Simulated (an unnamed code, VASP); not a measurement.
# Cross-check of TlBr between VASP and the unnamed code

One calculation is typed for both programs; each brings its own data sets and cutoff. How far apart do they land?

Calculated with the unnamed code; plane waves, with VASP 6.6.1 beside it; single point at PBEsol.

**1. Starting point**

It takes space group Pm-3m (No. 221, cubic). The conventional cell has a = 3.980 Å, b = 3.980 Å, c = 3.980 Å, α = 90.00°, β = 90.00°, γ = 90.00°. Nearest to Tl lie 8 Br at 3.45 Å. Br has 8 Tl at 3.45 Å nearest. Farther neighbours and most contacts between anions are not listed.

Coordinates:

```xyz
2
Lattice="3.9800 0.0000 0.0000 0.0000 3.9800 0.0000 0.0000 0.0000 3.9800" Properties=species:S:1:pos:R:3 pbc="T T T"
Tl    0.0000    0.0000    0.0000
Br    1.9900    1.9900    1.9900
```

**2. VASP: single point, PBEsol**

A single point gives forces, pressure and levels at one fixed geometry, so differences don't come from the geometry; what else differs is listed under the comparison.

Lines of VASP's logs that name or quote its potential files are left out.

The input, INCAR:

```
SYSTEM = TlBr
PREC = Accurate
ENCUT = 400
EDIFF = 1E-05
NELM = 100
ISMEAR = 0
SIGMA = 0.05
LREAL = .FALSE.
ALGO = Normal
GGA = PS
NBANDS = 16
LORBIT = 11
LWAVE = .FALSE.
LCHARG = .FALSE.
KPAR = 4
```

The input, POSCAR:

```
TlBr
1.0
    3.9800000000      0.0000000000      0.0000000000
    0.0000000000      3.9800000000      0.0000000000
    0.0000000000      0.0000000000      3.9800000000
Tl Br
1 1
Direct
    0.0000000000      0.0000000000      0.0000000000
    0.5000000000      0.5000000000      0.5000000000
```

The input, KPOINTS:

```
Automatic mesh
0
Gamma
6 6 6
0 0 0
```

Potentials, in the order of the species: Tl_d and Br (PBE family, release 64).

The run is started by

```sh
> mpirun -np 4 vasp_std
```

Numbers of over 12 decimals in the logs are rounded to 6 here.

The program printed:

```text
[banner, memory and clock lines left out]
running    4 mpi-ranks, on    1 nodes
 distrk:  each k-point on    1 cores,    4 groups
 distr:  one band on    1 cores,    1 groups

 POSCAR found type information on POSCAR TlBr
 POSCAR found :  2 types and       2 ions
|                                                                             |
|               ----> ADVICE to this user running VASP <----                  |
|                                                                             |
|     You enforced a specific xc type in the INCAR file but a different       |
|     [... a line on the potential file left out ...]
|     I HOPE YOU KNOW WHAT YOU ARE DOING!                                     |
|                                                                             |

 LDA part: xc-table for (Slater+PW92), standard interpolation
 POSCAR, INCAR and KPOINTS ok, starting setup
 FFT: planning ... GRIDC
 FFT: planning ... GRID_SOFT
 FFT: planning ... GRID
 WAVECAR not read
 entering main loop
       N       E                     dE             d eps       ncg     rms          rms(c)
DAV:   1     0.805699421870E+02    0.80570E+02   -0.85175E+03   656   0.865E+02
DAV:   2    -0.362627227639E+01   -0.84196E+02   -0.81371E+02   832   0.205E+02
DAV:   3    -0.624448305740E+01   -0.26182E+01   -0.26152E+01   752   0.326E+01
DAV:   4    -0.625635876943E+01   -0.11876E-01   -0.11875E-01   848   0.273E+00
DAV:   5    -0.625648221498E+01   -0.12345E-03   -0.12344E-03   744   0.255E-01    0.284E+00
DAV:   6    -0.604215614497E+01    0.21433E+00   -0.34858E-01   704   0.314E+00    0.160E+00
DAV:   7    -0.601980282814E+01    0.22353E-01   -0.10156E-01   704   0.148E+00    0.851E-01
DAV:   8    -0.601918036948E+01    0.62246E-03   -0.14113E-02   768   0.792E-01    0.182E-01
DAV:   9    -0.601889867013E+01    0.28170E-03   -0.12801E-03   720   0.198E-01    0.678E-02
DAV:  10    -0.601897222132E+01   -0.73551E-04   -0.16256E-04   752   0.697E-02    0.225E-02
DAV:  11    -0.601896941284E+01    0.28085E-05   -0.11216E-05   496   0.220E-02
   1 F= -.60189694E+01 E0= -.60189694E+01  d E =-.263205E-13
```

OUTCAR, selected parts (step 2):

```text
ion  position               nearest neighbor table
   1  0.000  0.000  0.000-   2 3.45   2 3.45   2 3.45   2 3.45   2 3.45   2 3.45   2 3.45   2 3.45

  LATTYP: Found a simple cubic cell.
 ALAT       =     3.9800000000

 Subroutine GETGRP returns: Found 48 space group operations
 (whereof 48 operations were pure point group operations)

The static configuration has the point symmetry O_h .

 Found     20 irreducible k-points:

   k-points           NKPTS =     20   k-points in BZ     NKDIM =     20   number of bands    NBANDS=     16

   dimension x,y,z NGX =    28 NGY =   28 NGZ =   28
   dimension x,y,z NGXF=    56 NGYF=   56 NGZF=   56

   ENCUT  =  400.0 eV  29.40 Ry    5.42 a.u.   6.49  6.49  6.49*2*pi/ulx,y,z

   NELECT =      20.0000    total number of electrons

 k-points in reciprocal lattice and weights: Automatic mesh
   0.00000000  0.00000000  0.00000000       0.005
   0.16666667  0.00000000  0.00000000       0.028
   0.33333333  0.00000000  0.00000000       0.028
   0.50000000  0.00000000  0.00000000       0.014
   0.16666667  0.16666667  0.00000000       0.056
   0.33333333  0.16666667  0.00000000       0.111
   0.50000000  0.16666667  0.00000000       0.056
   0.33333333  0.33333333  0.00000000       0.056
   0.50000000  0.33333333  0.00000000       0.056
[...]
0.50000000  0.50000000  0.33333333       0.028
   0.50000000  0.50000000  0.50000000       0.005

 average (electrostatic) potential at core
       1 -85.6794       2 -62.0847

 E-fermi :   2.4890

 k-point     1 :       0.0000    0.0000    0.0000
  band No.  band energies     occupation
    ...
      6      -7.6296      2.00000
      7      -2.4625      2.00000
      8       0.9340      2.00000
      9       0.9340      2.00000
     10       0.9340      2.00000
     11       9.1176      0.00000
     12       9.1176      0.00000
     13       9.4207      0.00000
     14       9.4207      0.00000
     15       9.4207      0.00000
    ...

 k-point     2 :       0.1667    0.0000    0.0000
  band No.  band energies     occupation
    ...
      6      -7.6282      2.00000
      7      -2.6901      2.00000
      8       1.0514      2.00000
      9       1.0514      2.00000
     10       1.0851      2.00000
     11       7.3656      0.00000
     12       9.0447      0.00000
     13       9.0447      0.00000
     14       9.2896      0.00000
     15      10.6369      0.00000
    ...

 k-point     3 :       0.3333    0.0000    0.0000
  band No.  band energies     occupation
    ...
      6      -7.6254      2.00000
      7      -3.1324      2.00000
      8       1.3062      2.00000
      9       1.3062      2.00000
     10       1.6339      2.00000
     11       5.1944      0.00000
     12       8.3055      0.00000
     13       8.3055      0.00000
     14       9.7530      0.00000
     15      12.9713      0.00000
    ...

  Total       -0.4813662     -0.4813662     -0.4813662     -0.0000000      0.0000000     -0.0000000
  in kB      -12.2331129    -12.2331129    -12.2331129     -0.0000000      0.0000000     -0.0000000
  external PRESSURE =     -12.2331129 kB  Pullay stress =       0.0000000 kB

  energy-cutoff  :      400.00
  volume of cell :       63.04
      direct lattice vectors                 reciprocal lattice vectors
     3.980000000  0.000000000  0.000000000     0.251256281  0.000000000  0.000000000
     0.000000000  3.980000000  0.000000000     0.000000000  0.251256281  0.000000000
     0.000000000  0.000000000  3.980000000     0.000000000  0.000000000  0.251256281

 POSITION                                       TOTAL-FORCE (eV/Angst)
 -----------------------------------------------------------------------------------
      0.00000      0.00000      0.00000         0.000000      0.000000      0.000000
      1.99000      1.99000      1.99000         0.000000      0.000000      0.000000
 -----------------------------------------------------------------------------------
    total drift:                                0.000000      0.000000      0.000000

  FREE ENERGIE OF THE ION-ELECTRON SYSTEM (eV)
  ---------------------------------------------------
  free  energy   TOTEN  =        -6.0189694128 eV

  energy  without entropy=       -6.0189694128  energy(sigma->0) =       -6.01896941

 total charge
# of ion       s       p       d       tot
------------------------------------------
    1        1.296   0.134   9.663  11.093
    2        1.608   3.198   0.007   4.812
--------------------------------------------------
tot          2.903   3.332   9.671  15.905

[... 3 further parts left out ...]
```

The run ends at a pressure of -1.22 GPa.

**3. The unnamed code: single point, PBEsol**

The unnamed code runs on its default PAW (the set named soft_2) files.

The same cell, functional, mesh and smearing now go to the unnamed code, which takes its cutoff from its data sets.

The input, input.yaml:

```yaml
crystal:
  lattice:
    - [3.98, 0.0, 0.0]
    - [0.0, 3.98, 0.0]
    - [0.0, 0.0, 3.98]
  atoms:
    - { symbol: Tl, position: [0.0, 0.0, 0.0] }
    - { symbol: Br, position: [0.5, 0.5, 0.5] }
hamiltonian:
  xc: pbesol
  pseudopotentials: { kind: paw }
kpoints:
  mp_grid: { grid: [6, 6, 6] }
scf:
  occupations: { method: gaussian, width: 0.05 }
  n_extra_bands: 4
output:
  forces: true
  stress: true
  eigenvalues: true
```

The run is started by

```sh
> dft run input.yaml --threads 2 --pin off --max-ram 4608MiB --backend cpu --events-out ev --progress --plain --runs-dir out
```

The program printed:

```text
scf.n_extra_bands = 4 over 10 filled bands (N_el = 20.0): the run solves 14 bands
Engine: dft, aarch64-unknown-linux-gnu
Pseudopotentials: kind: paw
Pseudopotential: Tl, paw, valence charge 13, recommended cutoff 420 eV (normal), Tl.paw
Pseudopotential: Br, paw, valence charge 7, recommended cutoff 420 eV (normal), Br.paw
Functional definition: PBEsol
  exchange = pbesol_x
  correlation = pbesol_c
Crystal: 2 atoms, lattice volume = 63.045 Å³
Basis set: ecut = 420 eV, 1237 PW (Γ), exchange–correlation on 54×54×54 points (8 copies of the dense FFT grid, shifted against one another)
Bands: 14, of which v1, the nominal top of the filled ones, is band 10 counted from 1 (9 counted from 0)
Symmetry: 48 space group operations
Space group: Pm-3m (ITA 221), of the structure as read, at distance tolerance 4.0e-5 Å
k-points: 20 of 216
Non-local potential: Tl, projectors of the file, l = 0: 2, l = 1: 2, l = 2: 2, l = 3: 1
Non-local potential: Br, projectors of the file, l = 0: 2, l = 1: 2, l = 2: 2
PAW form: soft (Blöchl's): semilocal exchange-correlation on the pseudo side does not see the compensation charge
PAW frozen core: Tl, regenerated for the run's functional, and the local potential with it (the file was generated under x = pbe(κ = 0.804, μ = 0.219515), c = pbe(β = 0.066725))
PAW frozen core: Br, regenerated for the run's functional, and the local potential with it (the file was generated under x = pbe(κ = 0.804, μ = 0.219515), c = pbe(β = 0.066725))
PAW one-centre angular grid: Tl, 590 points (default); XC on 64 Gauss nodes
PAW one-centre angular grid: Br, 110 points (default); XC on 64 Gauss nodes
Initial density: superposition of atomic densities (neutral atoms: chi_scale 0, normalization atom), corrected by the library's trained network
Initial wavefunctions: pseudopotential atomic-orbital guess
Functional: x = pbesol(κ = 0.804, μ = 0.123457), c = pbesol(β = 0.046)
SCF iter   1: F=—  HF=-14033.688892 eV  |F-HF|=—  |Δ(HF+E_count)|=         —  Δρ=2.31e-3  dr2=5.60e-3  ethr=1.77e-3  ⟨swp⟩=6.7  Hψ=1635  notcnv=0
preconditioner: auto → Resta (q_TF=auto, 2.253 Å⁻¹)  ε∞=3.6  [insulator: Δε(μ)=1.680 eV  Ē_g=12.898 eV  σ=0.050 eV  W_gap=1.00  n_scr=18 (ndim 8)  ℏωp=20.9 eV  f_vac=0.000  D(μ)=0.00/eV (n_scr^D=0)  ε∞_Penn≈3.6]
SCF iter   2: F=—  HF=-14033.685780 eV  |F-HF|=—  |Δ(HF+E_count)|=   3.11e-3  Δρ=1.47e-3  dr2=2.70e-3  ethr=2.80e-5  ⟨swp⟩=2.3  Hψ=645  notcnv=0
SCF iter   3: F=—  HF=-14033.685571 eV  |F-HF|=—  |Δ(HF+E_count)|=   2.09e-4  Δρ=1.01e-3  dr2=1.12e-3  ethr=1.35e-5  ⟨swp⟩=2.0  Hψ=480  notcnv=0
SCF iter   4: F=—  HF=-14033.685222 eV  |F-HF|=—  |Δ(HF+E_count)|=   3.48e-4  Δρ=2.91e-4  dr2=7.23e-5  ethr=5.60e-6  ⟨swp⟩=2.1  Hψ=348  notcnv=0
SCF iter   5: F=—  HF=-14033.685204 eV  |F-HF|=—  |Δ(HF+E_count)|=   1.82e-5  Δρ=4.28e-5  dr2=2.24e-6  ethr=3.61e-7  ⟨swp⟩=2.0  Hψ=480  notcnv=0
SCF iter   6: F=-14033.685204 eV  HF=-14033.685204 eV  |F-HF|=1.61e-8  |Δ(HF+E_count)|=   2.24e-7  Δρ=8.58e-6  dr2=8.87e-8  ethr=5.00e-10  ⟨swp⟩=4.2  Hψ=1218  notcnv=0
SCF 1 converged in 6 iterations: F = -14033.685204 eV  dr2 = 8.87e-8
  greatest PAW one-centre occupation: 0.966 electrons in one spin orbital (limit 2), on the Tl atom at site 0 (counted from 0), in its partial waves of l = 2
SCF converged after 6 iterations
Free energy (F): -14033.685204 eV
Harris-Foulkes:  -14033.685204 eV  (|F-HF|=1.61e-8)
Internal energy: -14033.685204 eV  (E = F + TS)
E sigma→0 (E₀):  -14033.685204 eV
Fermi energy:    5.881816 eV
--- Per-component energies (eV) ---
  E_band       = -44.083874
  E_kinetic    = 464.048808
  E_local      = -1222.641327  (includes V_loc(G=0)·N_el)
  E_nonlocal   = 390.343945
  E_hartree    = 425.787145
  E_xc         = -490.230076
  E_vxc        = -245.601643  (∫ρ·V_xc dr)
  E_paw        = -12218.173638  (= ΣΔE_a)
  E_vpaw       = -281.808947  (= ΣTr[D̂ρ^β])
  E_aug_tail   = 0.000033  (compensation charges beyond the density's cutoff)
  E_ewald      = -1382.950630
  E_core_change = 0.130535  (= ΣΔE_core)
  E_smearing   = -0.000000  (= −TS)
  E_closure    = -0.000000  (closes the sum)
  Σ components = -14033.685204   (vs F -14033.685204, Δ=0.00e0)
--- Forces (eV/Å), atoms counted from 1 ---
  atom   1  Tl    -0.00000000    -0.00000000     0.00000000
  atom   2  Br     0.00000000    -0.00000000    -0.00000000
  max |Σ_I F_I| component: 1.50e-30 eV/Å
--- Stress (GPa, compression-positive) ---
       -1.171255      -0.000000       0.000000
        0.000000      -1.171255       0.000000
        0.000000       0.000000      -1.171255
  P = ⅓ Tr σ = -1.1713 GPa (-11.713 kbar)
--- Band table (eV; the first three rows and the last of 20) ---
  k-point 0: bands = [... 6 lower, 0.3117, 3.6990, 3.6990, 3.6990, 11.8820, 11.8820, 12.1872, 12.1872]
  k-point 1: bands = [... 6 lower, 0.0834, 3.8162, 3.8162, 3.8512, 10.1324, 11.8116, 11.8116, 12.0543]
  k-point 2: bands = [... 6 lower, -0.3598, 4.0708, 4.0708, 4.4023, 7.9615, 11.0731, 11.0731, 12.5194]
  k-point 19: bands = [... 6 lower, 2.2456, 3.0730, 3.0730, 3.0730, 7.0478, 7.0478, 7.0478, 17.6617]
```

Elapsed: 0.83 s, on 2 threads of Arm Neoverse V1, shared host; peak memory 0.29 GiB.

The run ends at a pressure of -1.17 GPa.

**4. Comparison**

Known differences besides the potentials themselves: the cutoff is 420 eV in the unnamed code and 400 eV in VASP; the unnamed code makes its cores anew for this functional, VASP keeps those of its PBE data sets; VASP leaves aspherical gradient terms in its spheres out (LASPH is not set), the unnamed code keeps them. Total energies have different zeros and are not compared.

The two programs side by side:

| quantity | unnamed code | VASP | difference |
| --- | --- | --- | --- |
| pressure (GPa) | -1.17 | -1.22 | +0.05 |
| gap on the k mesh (eV) | 1.729 | 1.733 | -0.004 |

A gap on the mesh is an upper bound, since the band edges may lie between its points; neither run holds spin-orbit coupling, which can move the band edges of a compound of Tl. The unnamed code's pressure holds a Pulay correction of 0.02 GPa; VASP's holds none.

**5. Further runs**

Further runs change the set-up of one program: the unnamed code's method, potentials or start, or VASP's data sets, cutoff or form of LDA. The table gives the unnamed code less VASP for each quantity, since a change that brings one quantity closer may part another.

| run | pressure (GPa) | gap on the k mesh (eV) |
| --- | --- | --- |
| as above | 0.052 | -0.0044 |
| unnamed code's all-electron LAPW method | 0.055 | -0.0047 |

The further unnamed-code run took 4.6 s on 2 threads of Arm Neoverse V1, shared host.

**6. What came out**

```
difference in gap on the k mesh (single point, PBEsol) : -0.0044 eV
```

The difference in gap on the k mesh is -0.0044 eV (single point, PBEsol), within the 0.08 eV picked in this series as the mark of a large difference. For single point, PBEsol, no further run moves any of the tabulated differences by more than a quarter of its size. How closely two codes agree says nothing of how well the functional describes the real material.

[Lines on the potential files, build, host, timing and source positions are cut from VASP's logs without a mark.]

[Logs are printed without paths, hosts, clocks, repeated set-up lines and the standing remarks that a program may print on its own settings, such as how far it seeks lower states.]

[Hosts, paths, dates, database ids (printed as entryN), source tags and the programs' standing remarks are cut or masked in the printed files.]
